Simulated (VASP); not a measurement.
# ScPd3 (Pm-3m) in VASP: a series of runs

Runs on ScPd3. Level: PBEsol. Tasks: single point.

Program: VASP 6.6.1. These are calculated values, not measurements. Logs are shortened: lines on timing, memory, paths and dates and some standing lists are left out, and cuts for length are marked.

**1. The cell of the first run**

It takes space group Pm-3m (No. 221, cubic). Conventional cell: a = 3.778 Å, b = 3.778 Å, c = 3.778 Å, α = 90.00°, β = 90.00°, γ = 90.00°. Within 3.5 Å of Sc (site symmetry m-3m) lie 12 Pd at 2.67 Å. Within 3.5 Å of Pd (site symmetry 4/mmm) lie 4 Sc at 2.67 Å and 8 Pd at 2.67 Å.

**2. Single point, PBEsol (volume scaled by 0.88)**

INCAR reads:

```
SYSTEM = ScPd3
PREC     = Accurate       ! precision mode
ENCUT    = 520            ! plane-wave cutoff, eV
EDIFF    = 1E-7           ! SCF threshold, eV
ISMEAR   = 0              ! smearing method
SIGMA    = 0.1            ! smearing width, eV
LREAL    = .False.        ! projectors in reciprocal space
LASPH    = .True.         ! aspherical terms in the spheres
NELM     = 80             ! most SCF steps
ALGO     = Normal         ! electronic algorithm
ISIF     = 2              ! what is computed and relaxed
LWAVE    = .False.        ! write WAVECAR
LCHARG   = .False.        ! write CHGCAR
GGA      = PS             ! functional
NBANDS   = 28             ! bands
```

KPOINTS reads:

```
regular mesh
0
Gamma
  10 10 10
  0 0 0
```

POSCAR reads:

```
ScPd3
1.0
    3.7782752339      0.0000000000      0.0000000000
    0.0000000000      3.7782752339      0.0000000000
    0.0000000000      0.0000000000      3.7782752339
Sc Pd
1 3
Direct
    0.0000000000      0.0000000000      0.0000000000
    0.0000000000      0.5000000000      0.5000000000
    0.5000000000      0.0000000000      0.5000000000
    0.5000000000      0.5000000000      0.0000000000
```

Potentials or basis: VASP PAW PBE potentials, release 64 (Sc_sv, Pd).

The run is started by

```
$ cat potpaw_PBE.64/Sc_sv/POTCAR potpaw_PBE.64/Pd/POTCAR > POTCAR
$ mpirun -np 1 vasp_std > vasp.out
```

OUTCAR:

```text
SYSTEM = ScPd3
   PREC = Accurate
   ENCUT = 520
   EDIFF = 1E-7
   ISMEAR = 0
   LREAL = .False.
   LASPH = .True.
   NELM = 80
   ISIF = 2
   GGA = PS

 ion  position               nearest neighbor table
   1  0.000  0.000  0.000-   2 2.67   3 2.67   4 2.67   2 2.67   3 2.67   2 2.67   4 2.67   2 2.67
                             3 2.67   4 2.67   3 2.67   4 2.67
   2  0.000  0.500  0.500-   1 2.67   3 2.67   4 2.67   1 2.67   4 2.67   1 2.67   3 2.67   1 2.67
                             3 2.67   4 2.67   4 2.67   3 2.67
   3  0.500  0.000  0.500-   1 2.67   2 2.67   4 2.67   1 2.67   4 2.67   2 2.67   4 2.67   4 2.67
                             1 2.67   2 2.67   1 2.67   2 2.67
   4  0.500  0.500  0.000-   1 2.67   2 2.67   3 2.67   2 2.67   3 2.67   1 2.67   3 2.67   3 2.67
                             1 2.67   2 2.67   2 2.67   1 2.67

  LATTYP: Found a simple cubic cell.
 ALAT       =     3.7782752339

  Lattice vectors:

 A1 = (   3.7782752339,   0.0000000000,   0.0000000000)
 A2 = (   0.0000000000,   3.7782752339,   0.0000000000)
 A3 = (   0.0000000000,   0.0000000000,   3.7782752339)

Analysis of symmetry for initial positions (statically):
=====================================================================
 Subroutine PRICEL returns:
 Original cell was already a primitive cell.

 Routine SETGRP: Setting up the symmetry group for a
 simple cubic supercell.

 Subroutine GETGRP returns: Found 48 space group operations
 (whereof 48 operations were pure point group operations)
 out of a pool of 48 trial point group operations.

The static configuration has the point symmetry O_h .

Analysis of symmetry for dynamics (positions and initial velocities):
=====================================================================
 Subroutine PRICEL returns:
 Original cell was already a primitive cell.

 Routine SETGRP: Setting up the symmetry group for a
 simple cubic supercell.

 Subroutine GETGRP returns: Found 48 space group operations
 (whereof 48 operations were pure point group operations)
 out of a pool of 48 trial point group operations.

The dynamic configuration has the point symmetry O_h .

 Subroutine INISYM returns: Found 48 space group operations
 (whereof 48 operations are pure point group operations),
 and found     1 'primitive' translations

----------------------------------------------------------------------------------------

                                     Primitive cell

  volume of cell :      53.9363

  direct lattice vectors                    reciprocal lattice vectors
     3.778275234  0.000000000  0.000000000     0.264671031  0.000000000  0.000000000
     0.000000000  3.778275234  0.000000000     0.000000000  0.264671031  0.000000000
     0.000000000  0.000000000  3.778275234     0.000000000  0.000000000  0.264671031

  length of vectors
     3.778275234  3.778275234  3.778275234     0.264671031  0.264671031  0.264671031

  position of ions in fractional coordinates (direct lattice)
     0.000000000  0.000000000  0.000000000
     0.000000000  0.500000000  0.500000000
     0.500000000  0.000000000  0.500000000
     0.500000000  0.500000000  0.000000000

  ion indices of the primitive-cell ions
   primitive index   ion index
                 1           1
                 2           2
                 3           3
                 4           4

----------------------------------------------------------------------------------------

 KPOINTS: regular mesh

Automatic generation of k-mesh.
 Grid dimensions read from file:
 generate k-points for:   10   10   10

 Generating k-lattice:

  Cartesian coordinates                     Fractional coordinates (reciprocal lattice)
     0.026467103  0.000000000  0.000000000     0.100000000  0.000000000  0.000000000
     0.000000000  0.026467103  0.000000000     0.000000000  0.100000000  0.000000000
     0.000000000  0.000000000  0.026467103     0.000000000  0.000000000  0.100000000

  Length of vectors
     0.026467103  0.026467103  0.026467103

  Shift w.r.t. Gamma in fractional coordinates (k-lattice)
     0.000000000  0.000000000  0.000000000

 Subroutine IBZKPT returns following result:
 ===========================================

 Found     56 irreducible k-points:

 Following reciprocal coordinates:
            Coordinates               Weight
  0.000000  0.000000  0.000000      1.000000
  0.100000  0.000000  0.000000      6.000000
  0.200000  0.000000  0.000000      6.000000
  0.300000  0.000000  0.000000      6.000000
  0.400000  0.000000  0.000000      6.000000
  0.500000  0.000000  0.000000      3.000000
[... 16 lines left out ...]
  0.200000  0.100000  0.100000     24.000000
  0.300000  0.100000  0.100000     24.000000
 [... further k-points ...]
   k-points           NKPTS =     56   k-points in BZ     NKDIM =     56   number of bands    NBANDS=     28
   number of dos      NEDOS =    301   number of ions     NIONS =      4
   total plane-waves  NPLWV =  21952
   dimension x,y,z NGX =    28 NGY =   28 NGZ =   28
   dimension x,y,z NGXF=    56 NGYF=   56 NGZF=   56
   ions per type =               1   3
   NGX,Y,Z   is equivalent  to a cutoff of  12.32, 12.32, 12.32 a.u.
   NGXF,Y,Z  is equivalent  to a cutoff of  24.64, 24.64, 24.64 a.u.
 SYSTEM =  ScPd3
   PREC   = accura    normal or accurate (medium, high low for compatibility)
   ISTART =      0    job   : 0-new  1-cont  2-samecut
   ICHARG =      2    charge: 1-file 2-atom 10-const
   ISPIN  =      1    spin polarized calculation?
   LNONCOLLINEAR =      F non collinear calculations
   LSORBIT =      F    spin-orbit coupling
   LASPH  =      T    aspherical Exc in radial PAW
   ENCUT  =  520.0 eV  38.22 Ry    6.18 a.u.   7.03  7.03  7.03*2*pi/ulx,y,z
   NELM   =     80;   NELMIN=  2; NELMDL= -5     # of ELM steps
   EDIFF  = 0.1E-06   stopping-criterion for ELM
   LREAL  =      F    real-space projection
   EDIFFG = 0.1E-05   stopping-criterion for IOM
   NSW    =      0    number of steps for IOM
   IBRION =     -1    ionic relax: 0-MD 1-quasi-New 2-CG
   NFREE  =      0    steps in history (QN), initial steepest desc. (CG)
   ISIF   =      2    stress and relaxation
   ISYM   =      2    0-nonsym 1-usesym 2-fastsym
   POTIM  = 0.5000    time-step for ionic-motion
   TEBEG  =    0.0;   TEEND  =   0.0 temperature during run
   PSTRESS=    0.0 pullay stress
   NELECT =      41.0000    total number of electrons
   NUPDOWN=      -1.0000    fix difference up-down
   EMIN   =  10.00;   EMAX   =-10.00  energy-range for DOS
   EFERMI =   0.00;   METHOD = LEGACY
   ISMEAR =     0;   SIGMA  =   0.10  broadening in eV -4-tet -1-fermi 0-gaus
   EFERMI_NEDOS =   21; number of points for ismear=-14 and -15
   IALGO  =     38    algorithm
   IMIX   =      4    mixing-type and parameters
     AMIX     =   0.40;   BMIX     =  1.00
     AMIX_MAG =   1.60;   BMIX_MAG =  1.00
  volume/ion in A,a.u.               =      13.48        90.99
  Fermi-wavevector in a.u.,A,eV,Ry     =   1.494087  2.823415 30.372226  2.232296
  Thomas-Fermi vector in A             =   2.606405
   LORBIT       =      0    0 simple, 1 ext, 2 COOP (PROOUT), +10 PAW based schemes
   GGA     = PS    functional components
   LHFCALC =     F    Hartree Fock is set to
   AEXX    =    0.0000 exact exchange contribution
   IVDW    =     0    specifies the selected vdW correction
   LEPSILON=     F    determine dielectric tensor
   LRPA    =     F    only Hartree local field effects (RPA)
 non-spin polarized calculation
 Gauss-broadening in eV      SIGMA  =   0.10
  energy-cutoff  :      520.00
  volume of cell :       53.94
 maximum number of plane-waves:      1472
   NGX = 15   NGY = 15   NGZ = 15

 number of electron      40.9999988 magnetization

 Free energy of the ion-electron system (eV)
  ---------------------------------------------------
  ext. energy  EPLUGINS =         0.00000000
  ---------------------------------------------------
  free energy    TOTEN  =       -27.32297185 eV

  energy without entropy =      -27.30740824  energy(sigma->0) =      -27.31519005

 E-fermi :  10.6310     XC(G=0): -13.6520

 val. band max:       10.6281580764   @ k =   0.5000   0.4000   0.3000
 cond. band min:      10.6373483455   @ k =   0.3000   0.1000   0.0000
 fundamental gap:      0.0091902691
 Fermi energy:        10.6309623443

 k-point     1 :       0.0000    0.0000    0.0000
  band No.  band energies     occupation
      1     -37.9408      2.00000
      2     -16.7345      2.00000
      3     -16.7345      2.00000
      4     -16.7345      2.00000
      5       2.9435      2.00000
      6       4.4294      2.00000
[... 20 lines left out ...]
     27      15.2973      0.00000
     28      15.2973      0.00000

 k-point     2 :       0.1000    0.0000    0.0000
  band No.  band energies     occupation
      1     -37.9402      2.00000
      2     -16.7435      2.00000
      3     -16.7358      2.00000
      4     -16.7358      2.00000
      5       3.0797      2.00000
      6       4.5123      2.00000
[... 20 lines left out ...]
     27      15.7780      0.00000
     28      15.7780      0.00000

 k-point     3 :       0.2000    0.0000    0.0000
  band No.  band energies     occupation
      1     -37.9384      2.00000
      2     -16.7670      2.00000
      3     -16.7394      2.00000
      4     -16.7394      2.00000
      5       3.4721      2.00000
      6       4.7465      2.00000
[... 20 lines left out ...]
     27      16.8275      0.00000
     28      16.8275      0.00000

 k-point     4 :       0.3000    0.0000    0.0000
  band No.  band energies     occupation
      1     -37.9361      2.00000
      2     -16.7958      2.00000
      3     -16.7439      2.00000
      4     -16.7439      2.00000
      5       4.0590      2.00000
      6       5.0803      2.00000
[... 578 lines left out ...]
     27      15.7569      0.00000
     28      16.3068      0.00000

 k-point    23 :       0.2000    0.1000    0.1000
  band No.  band energies     occupation
      1     -37.9373      2.00000
      2     -16.7699      2.00000
      3     -16.7485      2.00000
      4     -16.7450      2.00000
      5       3.7088      2.00000
      6       4.8904      2.00000
[... 20 lines left out ...]
     27      16.7369      0.00000
     28      16.9298      0.00000

 k-point    24 :       0.3000    0.1000    0.1000
  band No.  band energies     occupation
      1     -37.9353      2.00000
      2     -16.7950      2.00000
      3     -16.7532      2.00000
      4     -16.7483      2.00000
      5       4.2588      2.00000
      6       5.2087      2.00000
[... 20 lines left out ...]
     27      17.8365      0.00000
     28      17.8714      0.00000

 [... further k-points ...]
[... 5 lines left out ...]
  --------------------------------------------------------------------------------------
  -------------------------------------------------------------------------------------
  Total       10.0170502     10.0170502     10.0170502      0.0000000     -0.0000000      0.0000000
  in kB      297.5566486    297.5566486    297.5566486      0.0000000     -0.0000000      0.0000000
  external PRESSURE =     297.5566486 kB  Pullay stress =       0.0000000 kB

 VOLUME and BASIS-vectors are now :
 -----------------------------------------------------------------------------
  energy-cutoff  :      520.00
  volume of cell :       53.94
      direct lattice vectors                 reciprocal lattice vectors
     3.778275234  0.000000000  0.000000000     0.264671031  0.000000000  0.000000000
     0.000000000  3.778275234  0.000000000     0.000000000  0.264671031  0.000000000
     0.000000000  0.000000000  3.778275234     0.000000000  0.000000000  0.264671031

 POSITION                                       TOTAL-FORCE (eV/Angst)
 -----------------------------------------------------------------------------------
      0.00000      0.00000      0.00000         0.000000      0.000000      0.000000
      0.00000      1.88914      1.88914         0.000000      0.000000      0.000000
      1.88914      0.00000      1.88914         0.000000      0.000000      0.000000
      1.88914      1.88914      0.00000         0.000000      0.000000      0.000000
 -----------------------------------------------------------------------------------
    total drift:                                0.000000      0.000000      0.000000

  FREE ENERGIE OF THE ION-ELECTRON SYSTEM (eV)
  ---------------------------------------------------
  free  energy   TOTEN  =       -27.3229718457 eV

  energy  without entropy=      -27.3074082449  energy(sigma->0) =      -27.31519005
```

Run time: 62 s. Hardware: 1 thread of Intel Xeon Platinum 8259CL at 2.50GHz (Skylake/Cascade Lake), shared host; peak memory 0.21 GiB.

Results:

```yaml
Free_energy: -27.3230 eV
Pressure: 29.8 GPa
```

Caveat: the PAW data sets were made with another functional, which shifts forces and pressure a little.

(Part 1 of 2 ends here.)
